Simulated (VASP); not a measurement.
# LiFeAs (P4/nmm) in VASP: further runs

One crystal, LiFeAs, is run at these levels: PBE; tasks: single point.

Everything below comes from runs of VASP 6.6.1. Logs are shortened: lines on timing, memory, paths and dates and some standing lists are left out, and cuts for length are marked.

## 1. The structure

The structure is tetragonal, space group P4/nmm (No. 129). Conventional cell: a = 3.673 Å, b = 3.673 Å, c = 6.577 Å, α = 90.00°, β = 90.00°, γ = 90.00°. Around Li (site symmetry 4mm) lie 5 As at 2.67 Å and 4 Fe at 2.91 Å. Fe (site symmetry -4m2) has 4 As at 2.47 Å and 4 Fe at 2.60 Å as nearest neighbours. As (site symmetry 4mm) is surrounded by 4 Fe at 2.47 Å and 5 Li at 2.67 Å.

The cell is a database's computed one.

## 2. Single point, PBE, collinear spin, typed start

File INCAR:

```
  PREC = Accurate
  ENCUT = 520
  EDIFF = 1E-6
  ISMEAR = 0
  SIGMA = 0.1
  LREAL = F
  LASPH = T
  NELM = 150
  ALGO = Normal
  ISIF = 2
  LWAVE = F
  LCHARG = T
  ISPIN = 2
  MAGMOM = 0 0 4 -4 0 0
  LORBIT = 11
  LMAXMIX = 4
  GGA = PE
  LELF = T
  LVHAR = T
  NBANDS = 29
```

File KPOINTS:

```
Automatic mesh
0
Gamma
  6 6 4
```

File POSCAR:

```
LiFeAs
1.0
    3.6726650000      0.0000000000      0.0000000000
    0.0000000000      3.6726650000      0.0000000000
    0.0000000000      0.0000000000      6.5766620000
Li Fe As
2 2 2
Direct
    0.5000000000      0.0000000000      0.8434660000
    0.0000000000      0.5000000000      0.1565340000
    0.0000000000      0.0000000000      0.5000000000
    0.5000000000      0.5000000000      0.5000000000
    0.5000000000      0.0000000000      0.2491650000
    0.0000000000      0.5000000000      0.7508350000
```

Potentials or basis: VASP PAW PBE potentials, release 64 (Li_sv, Fe, As).

Started as:

```console
> cat potpaw_PBE.64/Li_sv/POTCAR potpaw_PBE.64/Fe/POTCAR potpaw_PBE.64/As/POTCAR > POTCAR
> mpirun -np 1 vasp_std > vasp.out
```

OUTCAR:

```text
PREC = Accurate
   ENCUT = 520
   EDIFF = 1E-6
   ISMEAR = 0
   LREAL = F
   LASPH = T
   NELM = 150
   ISIF = 2
   ISPIN = 2
   LORBIT = 11
   GGA = PE

 ion  position               nearest neighbor table
   1  0.500  0.000  0.843-   6 2.67   6 2.67   6 2.67   6 2.67   5 2.67
   2  0.000  0.500  0.157-   5 2.67   5 2.67   5 2.67   5 2.67   6 2.67
   3  0.000  0.000  0.500-   5 2.47   6 2.47   6 2.47   5 2.47   4 2.60   4 2.60   4 2.60   4 2.60

   4  0.500  0.500  0.500-   5 2.47   6 2.47   5 2.47   6 2.47   3 2.60   3 2.60   3 2.60   3 2.60

   5  0.500  0.000  0.249-   3 2.47   4 2.47   4 2.47   3 2.47   2 2.67   2 2.67   2 2.67   2 2.67
                             1 2.67
   6  0.000  0.500  0.751-   3 2.47   4 2.47   3 2.47   4 2.47   1 2.67   1 2.67   1 2.67   1 2.67
                             2 2.67

  LATTYP: Found a simple tetragonal cell.
 ALAT       =     3.6726650000
 C/A-ratio  =     1.7907056592

  Lattice vectors:

 A1 = (   3.6726650000,   0.0000000000,   0.0000000000)
 A2 = (   0.0000000000,   3.6726650000,   0.0000000000)
 A3 = (   0.0000000000,   0.0000000000,   6.5766620000)

Analysis of symmetry for initial positions (statically):
=====================================================================
 Subroutine PRICEL returns:
 Original cell was already a primitive cell.

 Routine SETGRP: Setting up the symmetry group for a
 simple tetragonal supercell.

 Subroutine GETGRP returns: Found 16 space group operations
 (whereof  8 operations were pure point group operations)
 out of a pool of 16 trial point group operations.

The static configuration has the point symmetry D_2d.
 The point group associated with its full space group is D_4h.

Analysis of symmetry for dynamics (positions and initial velocities):
=====================================================================
 Subroutine PRICEL returns:
 Original cell was already a primitive cell.

 Routine SETGRP: Setting up the symmetry group for a
 simple tetragonal supercell.

 Subroutine GETGRP returns: Found 16 space group operations
 (whereof  8 operations were pure point group operations)
 out of a pool of 16 trial point group operations.

The dynamic configuration has the point symmetry D_2d.
 The point group associated with its full space group is D_4h.

Analysis of structural, dynamic, and magnetic symmetry:
=====================================================================
 Subroutine PRICEL returns:
 Original cell was already a primitive cell.

 Routine SETGRP: Setting up the symmetry group for a
 simple tetragonal supercell.

 Subroutine GETGRP returns: Found 16 space group operations
 (whereof  8 operations were pure point group operations)
 out of a pool of 16 trial point group operations.

The overall configuration has the point symmetry D_2d.
 The point group associated with its full space group is D_4h.

 Subroutine INISYM returns: Found 16 space group operations
 (whereof  8 operations are pure point group operations),
 and found     1 'primitive' translations

----------------------------------------------------------------------------------------

                                     Primitive cell

  volume of cell :      88.7091

  direct lattice vectors                    reciprocal lattice vectors
     3.672665000  0.000000000  0.000000000     0.272281844  0.000000000  0.000000000
     0.000000000  3.672665000  0.000000000     0.000000000  0.272281844  0.000000000
     0.000000000  0.000000000  6.576662000     0.000000000  0.000000000  0.152052820

  length of vectors
     3.672665000  3.672665000  6.576662000     0.272281844  0.272281844  0.152052820

  position of ions in fractional coordinates (direct lattice)
     0.500000000  0.000000000  0.843466000
     0.000000000  0.500000000  0.156534000
     0.000000000  0.000000000  0.500000000
     0.500000000  0.500000000  0.500000000
     0.500000000  0.000000000  0.249165000
     0.000000000  0.500000000  0.750835000

  ion indices of the primitive-cell ions
   primitive index   ion index
                 1           1
                 2           2
                 3           3
                 4           4
                 5           5
                 6           6

----------------------------------------------------------------------------------------

 KPOINTS: Automatic mesh

Automatic generation of k-mesh.
 Grid dimensions read from file:
 generate k-points for:    6    6    4

 Generating k-lattice:

  Cartesian coordinates                     Fractional coordinates (reciprocal lattice)
     0.045380307  0.000000000  0.000000000     0.166666667  0.000000000  0.000000000
     0.000000000  0.045380307  0.000000000     0.000000000  0.166666667  0.000000000
     0.000000000  0.000000000  0.038013205     0.000000000  0.000000000  0.250000000

  Length of vectors
     0.045380307  0.045380307  0.038013205

  Shift w.r.t. Gamma in fractional coordinates (k-lattice)
     0.000000000  0.000000000  0.000000000

 Subroutine IBZKPT returns following result:
 ===========================================

 Found     30 irreducible k-points:

 Following reciprocal coordinates:
            Coordinates               Weight
  0.000000  0.000000  0.000000      1.000000
  0.166667  0.000000  0.000000      4.000000
  0.333333  0.000000  0.000000      4.000000
  0.500000  0.000000  0.000000      2.000000
  0.166667  0.166667  0.000000      4.000000
  0.333333  0.166667  0.000000      8.000000
[... 16 lines left out ...]
  0.333333  0.000000  0.500000      4.000000
  0.500000  0.000000  0.500000      2.000000
 [... further k-points ...]
   k-points           NKPTS =     30   k-points in BZ     NKDIM =     30   number of bands    NBANDS=     29
   number of dos      NEDOS =    301   number of ions     NIONS =      6
   total plane-waves  NPLWV =  39200
   dimension x,y,z NGX =    28 NGY =   28 NGZ =   50
   dimension x,y,z NGXF=    56 NGYF=   56 NGZF=  100
   ions per type =               2   2   2
   NGX,Y,Z   is equivalent  to a cutoff of  12.67, 12.67, 12.64 a.u.
   NGXF,Y,Z  is equivalent  to a cutoff of  25.35, 25.35, 25.28 a.u.
 SYSTEM =  unknown system
   PREC   = accura    normal or accurate (medium, high low for compatibility)
   ISTART =      0    job   : 0-new  1-cont  2-samecut
   ICHARG =      2    charge: 1-file 2-atom 10-const
[... 16 lines left out ...]
   PSTRESS=    0.0 pullay stress
   NELECT =      32.0000    total number of electrons
   NUPDOWN=      -1.0000    fix difference up-down
   EMIN   =  10.00;   EMAX   =-10.00  energy-range for DOS
   EFERMI =   0.00;   METHOD = LEGACY
   ISMEAR =     0;   SIGMA  =   0.10  broadening in eV -4-tet -1-fermi 0-gaus
   EFERMI_NEDOS =   21; number of points for ismear=-14 and -15
   IALGO  =     38    algorithm
   IMIX   =      4    mixing-type and parameters
     AMIX     =   0.40;   BMIX     =  1.00
     AMIX_MAG =   1.60;   BMIX_MAG =  1.00
  volume/ion in A,a.u.               =      14.78        99.77
  Fermi-wavevector in a.u.,A,eV,Ry     =   1.165383  2.202255 18.478319  1.358118
  Thomas-Fermi vector in A             =   2.301910
   LORBIT       =     11    0 simple, 1 ext, 2 COOP (PROOUT), +10 PAW based schemes
   GGA     = PE    functional components
   LHFCALC =     F    Hartree Fock is set to
   AEXX    =    0.0000 exact exchange contribution
   IVDW    =     0    specifies the selected vdW correction
   LEPSILON=     F    determine dielectric tensor
   LRPA    =     F    only Hartree local field effects (RPA)
 spin polarized calculation
 Gauss-broadening in eV      SIGMA  =   0.10
  energy-cutoff  :      520.00
  volume of cell :       88.71
 maximum number of plane-waves:      2412
 NGX is ok and might be reduce to    28
   NGX = 13   NGY = 13   NGZ = 25

 number of electron      31.9999988 magnetization      -0.0000000

 number of electron      31.9999988 magnetization       0.0000000

 Free energy of the ion-electron system (eV)
  ---------------------------------------------------
  ext. energy  EPLUGINS =         0.00000000
  ---------------------------------------------------
  free energy    TOTEN  =       -32.01285643 eV

  energy without entropy =      -31.98366198  energy(sigma->0) =      -31.99825921

 E-fermi :   4.7687     XC(G=0): -10.3594

 val. band max:        4.7657394406   @ k =   0.5000   0.1667   0.2500
 cond. band min:       4.7881955907   @ k =   0.5000   0.0000   0.2500
 fundamental gap:      0.0224561502
 Fermi energy:         4.7687049553

 spin component 1

 k-point     1 :       0.0000    0.0000    0.0000
  band No.  band energies     occupation
      1     -41.4229      1.00000
      2     -41.4174      1.00000
      3      -7.5620      1.00000
      4      -6.3854      1.00000
      5      -1.1228      1.00000
      6       0.5840      1.00000
[... 20 lines left out ...]
     27      11.4027      0.00000
     28      13.6528      0.00000

 k-point     2 :       0.1667    0.0000    0.0000
  band No.  band energies     occupation
      1     -41.4223      1.00000
      2     -41.4176      1.00000
      3      -7.3707      1.00000
      4      -6.3066      1.00000
      5      -0.8649      1.00000
      6       0.6652      1.00000
[... 674 lines left out ...]
 k-point    24 :       0.5000    0.0000    0.5000
  band No.  band energies     occupation
      1     -41.4193      1.00000
      2     -41.4193      1.00000
      3      -6.3609      1.00000
      4      -6.3575      1.00000
      5      -0.6102      1.00000
      6      -0.6049      1.00000
[... 20 lines left out ...]
     27      14.1600      0.00000
     28      14.1632      0.00000

 [... further k-points ...]

 spin component 2

 k-point     1 :       0.0000    0.0000    0.0000
  band No.  band energies     occupation
      1     -41.4229      1.00000
      2     -41.4174      1.00000
      3      -7.5620      1.00000
      4      -6.3854      1.00000
      5      -1.1228      1.00000
      6       0.5840      1.00000
[... 20 lines left out ...]
     27      11.4027      0.00000
     28      13.6528      0.00000

 k-point     2 :       0.1667    0.0000    0.0000
  band No.  band energies     occupation
      1     -41.4223      1.00000
      2     -41.4176      1.00000
      3      -7.3707      1.00000
      4      -6.3066      1.00000
      5      -0.8649      1.00000
      6       0.6652      1.00000
[... 674 lines left out ...]
 k-point    24 :       0.5000    0.0000    0.5000
  band No.  band energies     occupation
      1     -41.4193      1.00000
      2     -41.4193      1.00000
      3      -6.3609      1.00000
      4      -6.3575      1.00000
      5      -0.6102      1.00000
      6      -0.6049      1.00000
[... 20 lines left out ...]
     27      14.1600      0.00000
     28      14.1632      0.00000

 [... further k-points ...]

 [bands above 28 left out]

------------------------ aborting loop because EDIFF is reached ----------------------------------------

  FORCE on cell =-STRESS in cart. coord.  units (eV):
  Direction    XX          YY          ZZ          XY          YZ          ZX
  --------------------------------------------------------------------------------------
  -------------------------------------------------------------------------------------
  Total        1.0126374      1.0126374     -3.9357003      0.0000000      0.0000000      0.0000000
  in kB       18.2892703     18.2892703    -71.0827870      0.0000000      0.0000000      0.0000000
  external PRESSURE =     -11.5014155 kB  Pullay stress =       0.0000000 kB

 VOLUME and BASIS-vectors are now :
 -----------------------------------------------------------------------------
  energy-cutoff  :      520.00
  volume of cell :       88.71
      direct lattice vectors                 reciprocal lattice vectors
     3.672665000  0.000000000  0.000000000     0.272281844  0.000000000  0.000000000
     0.000000000  3.672665000  0.000000000     0.000000000  0.272281844  0.000000000
     0.000000000  0.000000000  6.576662000     0.000000000  0.000000000  0.152052820

 POSITION                                       TOTAL-FORCE (eV/Angst)
 -----------------------------------------------------------------------------------
      1.83633      0.00000      5.54719         0.000000      0.000000     -0.068267
      0.00000      1.83633      1.02947        -0.000000      0.000000      0.068267
      0.00000      0.00000      3.28833        -0.000000      0.000000      0.000000
      1.83633      1.83633      3.28833         0.000000      0.000000      0.000000
      1.83633      0.00000      1.63867        -0.000000      0.000000      1.173848
      0.00000      1.83633      4.93799        -0.000000     -0.000000     -1.173848
 -----------------------------------------------------------------------------------
    total drift:                                0.000000      0.000000      0.000000

  FREE ENERGIE OF THE ION-ELECTRON SYSTEM (eV)
  ---------------------------------------------------
  free  energy   TOTEN  =       -32.0128564345 eV

  energy  without entropy=      -31.9836619810  energy(sigma->0) =      -31.99825921

 total charge

# of ion       s       p       d       tot
------------------------------------------
    1        2.022   0.058   0.000   2.080
    2        2.022   0.058   0.000   2.080
    3        0.398   0.486   6.297   7.180
    4        0.398   0.486   6.297   7.180
    5        1.211   1.568   0.048   2.827
    6        1.211   1.568   0.048   2.827
--------------------------------------------------
tot          7.260   4.224  12.690  24.174

 magnetization (x)

# of ion       s       p       d       tot
------------------------------------------
    1        0.000   0.000   0.000   0.000
    2        0.000   0.000   0.000   0.000
    3        0.026   0.034   1.940   2.000
    4       -0.026  -0.034  -1.940  -2.000
    5        0.000   0.000   0.000   0.000
    6        0.000   0.000   0.000   0.000
--------------------------------------------------
tot          0.000   0.000  -0.000  -0.000
```

It took 75 s on 1 thread of Intel Xeon 6975P-C (Granite Rapids), shared host; peak memory 0.28 GiB.

What came out:

```yaml
Free_energy: -32.0129 eV
Largest_force: 1.174 eV/Å
Band_gap_on_the_k_mesh: none (metal or under the smearing width)
Net_moment: 0.00 μB per cell
Site_moments: Li +0.00; Fe +2.00, -2.00; As +0.00 μB
Valence_electrons_inside_the_program's_atomic_spheres: Li 2.08; Fe 7.18; As 2.83
```

Forces on the atoms (eV/Å):
```
Li   0.000  0.000 -0.068
Li   0.000  0.000  0.068
Fe   0.000  0.000  0.000
Fe   0.000  0.000  0.000
As   0.000  0.000  1.174
As   0.000  0.000 -1.174
```

Levels at points of the mesh, in eV from the Fermi level:
Spin up:
| k point | band 12 | band 13 | band 14 | band 15 | band 16 | band 17 | band 18 | band 19 | band 20 | band 21 |
| --- | --- | --- | --- | --- | --- | --- | --- | --- | --- | --- |
| (0.00, 0.00, 0.00) | -1.75 | -0.55 | -0.21 | -0.10 | -0.10 | 0.62 | 0.83 | 2.42 | 2.42 | 2.94 |
| (0.50, 0.00, 0.00) | -1.62 | -1.52 | -1.26 | -1.20 | -0.06 | 0.42 | 0.49 | 1.73 | 1.93 | 4.78 |
| (0.50, 0.50, 0.00) | -2.37 | -2.09 | -2.09 | -1.98 | -0.09 | -0.09 | 0.25 | 0.37 | 0.87 | 3.35 |
| (0.00, 0.00, 0.50) | -1.50 | -1.50 | -0.23 | -0.01 | -0.01 | 0.26 | 0.83 | 1.67 | 1.67 | 4.35 |
| (0.50, 0.00, 0.50) | -1.60 | -1.59 | -1.29 | -1.18 | 0.07 | 1.01 | 1.05 | 1.80 | 2.09 | 2.62 |
| (0.50, 0.50, 0.50) | -2.19 | -2.14 | -2.14 | -2.09 | -0.08 | -0.08 | 0.30 | 1.00 | 1.24 | 4.61 |
Spin down:
```tsv
k point	band 13	band 14	band 15	band 16	band 17	band 18	band 19	band 20
(0.00, 0.00, 0.00)	-0.55	-0.21	-0.10	-0.10	0.62	0.83	2.42	2.42
(0.50, 0.00, 0.00)	-1.52	-1.26	-1.20	-0.06	0.42	0.49	1.73	1.93
(0.50, 0.50, 0.00)	-2.09	-2.09	-1.98	-0.09	-0.09	0.25	0.37	0.87
(0.00, 0.00, 0.50)	-1.50	-0.23	-0.01	-0.01	0.26	0.83	1.67	1.67
(0.50, 0.00, 0.50)	-1.59	-1.29	-1.18	0.07	1.01	1.05	1.80	2.09
(0.50, 0.50, 0.50)	-2.14	-2.14	-2.09	-0.08	-0.08	0.30	1.00	1.24
```

Caveat: the cutoff is under 1.25 times the usual one of these potentials, so pressure, stress and relaxed cells hold a basis-set (Pulay) error; forces of over 1 eV/Å show positions far from the minimum, so gaps and moduli don't describe the material at rest.

## 3. Single point, PBE, collinear spin, typed start

This run uses another cell than the first one, of 14.48 Å³/atom, 0.979 times its volume.

File INCAR:

```
SYSTEM = LiFeAs
  PREC = Accurate
  ENCUT = 520
  EDIFF = 1E-6
  ISMEAR = 0
  SIGMA = 0.1
  LREAL = .FALSE.
  LASPH = .TRUE.
  NELM = 150
  ALGO = Normal
  ISIF = 2
  LWAVE = .FALSE.
  LCHARG = .FALSE.
  ISPIN = 2
  MAGMOM = 0 0 2.08 2.08 0 0
  LORBIT = 11
  LMAXMIX = 4
  GGA = PE
  NBANDS = 29
```

File KPOINTS:

```
Automatic mesh
0
G
  6 6 4
  0 0 0
```

File POSCAR:

```
LiFeAs
1.0
    3.6681272017      0.0000000000      0.0000000000
    0.0000000000      3.6681272017      0.0000000000
    0.0000000000      0.0000000000      6.4569411267
Li Fe As
2 2 2
Direct
    0.5000000000      0.0000000000      0.8426469727
    0.0000000000      0.5000000000      0.1573530273
    0.0000000000      0.0000000000      0.5000000000
    0.5000000000      0.5000000000      0.5000000000
    0.5000000000      0.0000000000      0.2543031862
    0.0000000000      0.5000000000      0.7456968138
```

Potentials or basis: VASP PAW PBE potentials, release 64 (Li_sv, Fe, As).

Started as:

```console
> cat potpaw_PBE.64/Li_sv/POTCAR potpaw_PBE.64/Fe/POTCAR potpaw_PBE.64/As/POTCAR > POTCAR
> mpirun -np 1 vasp_std > vasp.out
```

It took 65 s on 1 thread of Intel Xeon 6975P-C (Granite Rapids), shared host; peak memory 0.28 GiB.

The run converged. Its results:

| Item | Value |
| --- | --- |
| Free energy | -32.2887 eV |
| Largest force | 0.014 eV/Å |
| Band gap on the k mesh | none (metal or under the smearing width) |
| Net moment | 3.54 μB per cell |
| Site moments | Li +0.00; Fe +1.77; As -0.05 μB |
| Valence electrons inside the program's atomic spheres | Li 2.08; Fe 7.25; As 2.84 |

Forces on the atoms (eV/Å):
```
Li   0.000  0.000 -0.010
Li   0.000  0.000  0.010
Fe   0.000  0.000  0.000
Fe   0.000  0.000  0.000
As   0.000  0.000 -0.014
As   0.000  0.000  0.014
```

Levels at points of the mesh, in eV from the Fermi level:
Spin up:
```tsv
k point	band 14	band 15	band 16	band 17	band 18	band 19	band 20	band 21	band 22	band 23
(0.00, 0.00, 0.00)	-1.32	-0.87	-0.87	-0.06	0.40	2.06	2.06	3.05	4.72	5.05
(0.50, 0.00, 0.00)	-2.22	-1.79	-1.79	-0.60	-0.60	1.53	1.53	4.82	4.82	5.96
(0.50, 0.50, 0.00)	-2.31	-1.97	-1.97	-1.46	-1.46	-0.11	-0.11	3.19	3.19	3.71
(0.00, 0.00, 0.50)	-1.32	-1.28	-0.58	-0.58	-0.06	1.22	1.22	4.50	4.57	4.57
(0.50, 0.00, 0.50)	-2.24	-1.83	-1.83	0.41	0.41	1.63	1.63	2.62	2.62	5.50
(0.50, 0.50, 0.50)	-2.36	-2.12	-2.12	-1.46	-1.46	0.35	0.35	4.45	4.45	4.73
```
Spin down:
```
           k point  band 12  band 13  band 14  band 15  band 16  band 17
(0.00, 0.00, 0.00)    -1.27    -0.54     0.63     0.63     0.68     1.16
(0.50, 0.00, 0.00)    -0.94    -0.71    -0.71    -0.14    -0.14     0.77
(0.50, 0.50, 0.00)    -1.90    -1.74    -1.74     0.18     0.18     0.57
(0.00, 0.00, 0.50)    -1.41    -0.50    -0.43     0.75     0.75     1.16
(0.50, 0.00, 0.50)    -0.98    -0.96    -0.96    -0.15    -0.15     1.52
(0.50, 0.50, 0.50)    -1.75    -1.74    -1.74     0.10     0.10     0.57
```

Caveat: the cutoff is under 1.25 times the usual one of these potentials, so pressure, stress and relaxed cells hold a basis-set (Pulay) error.
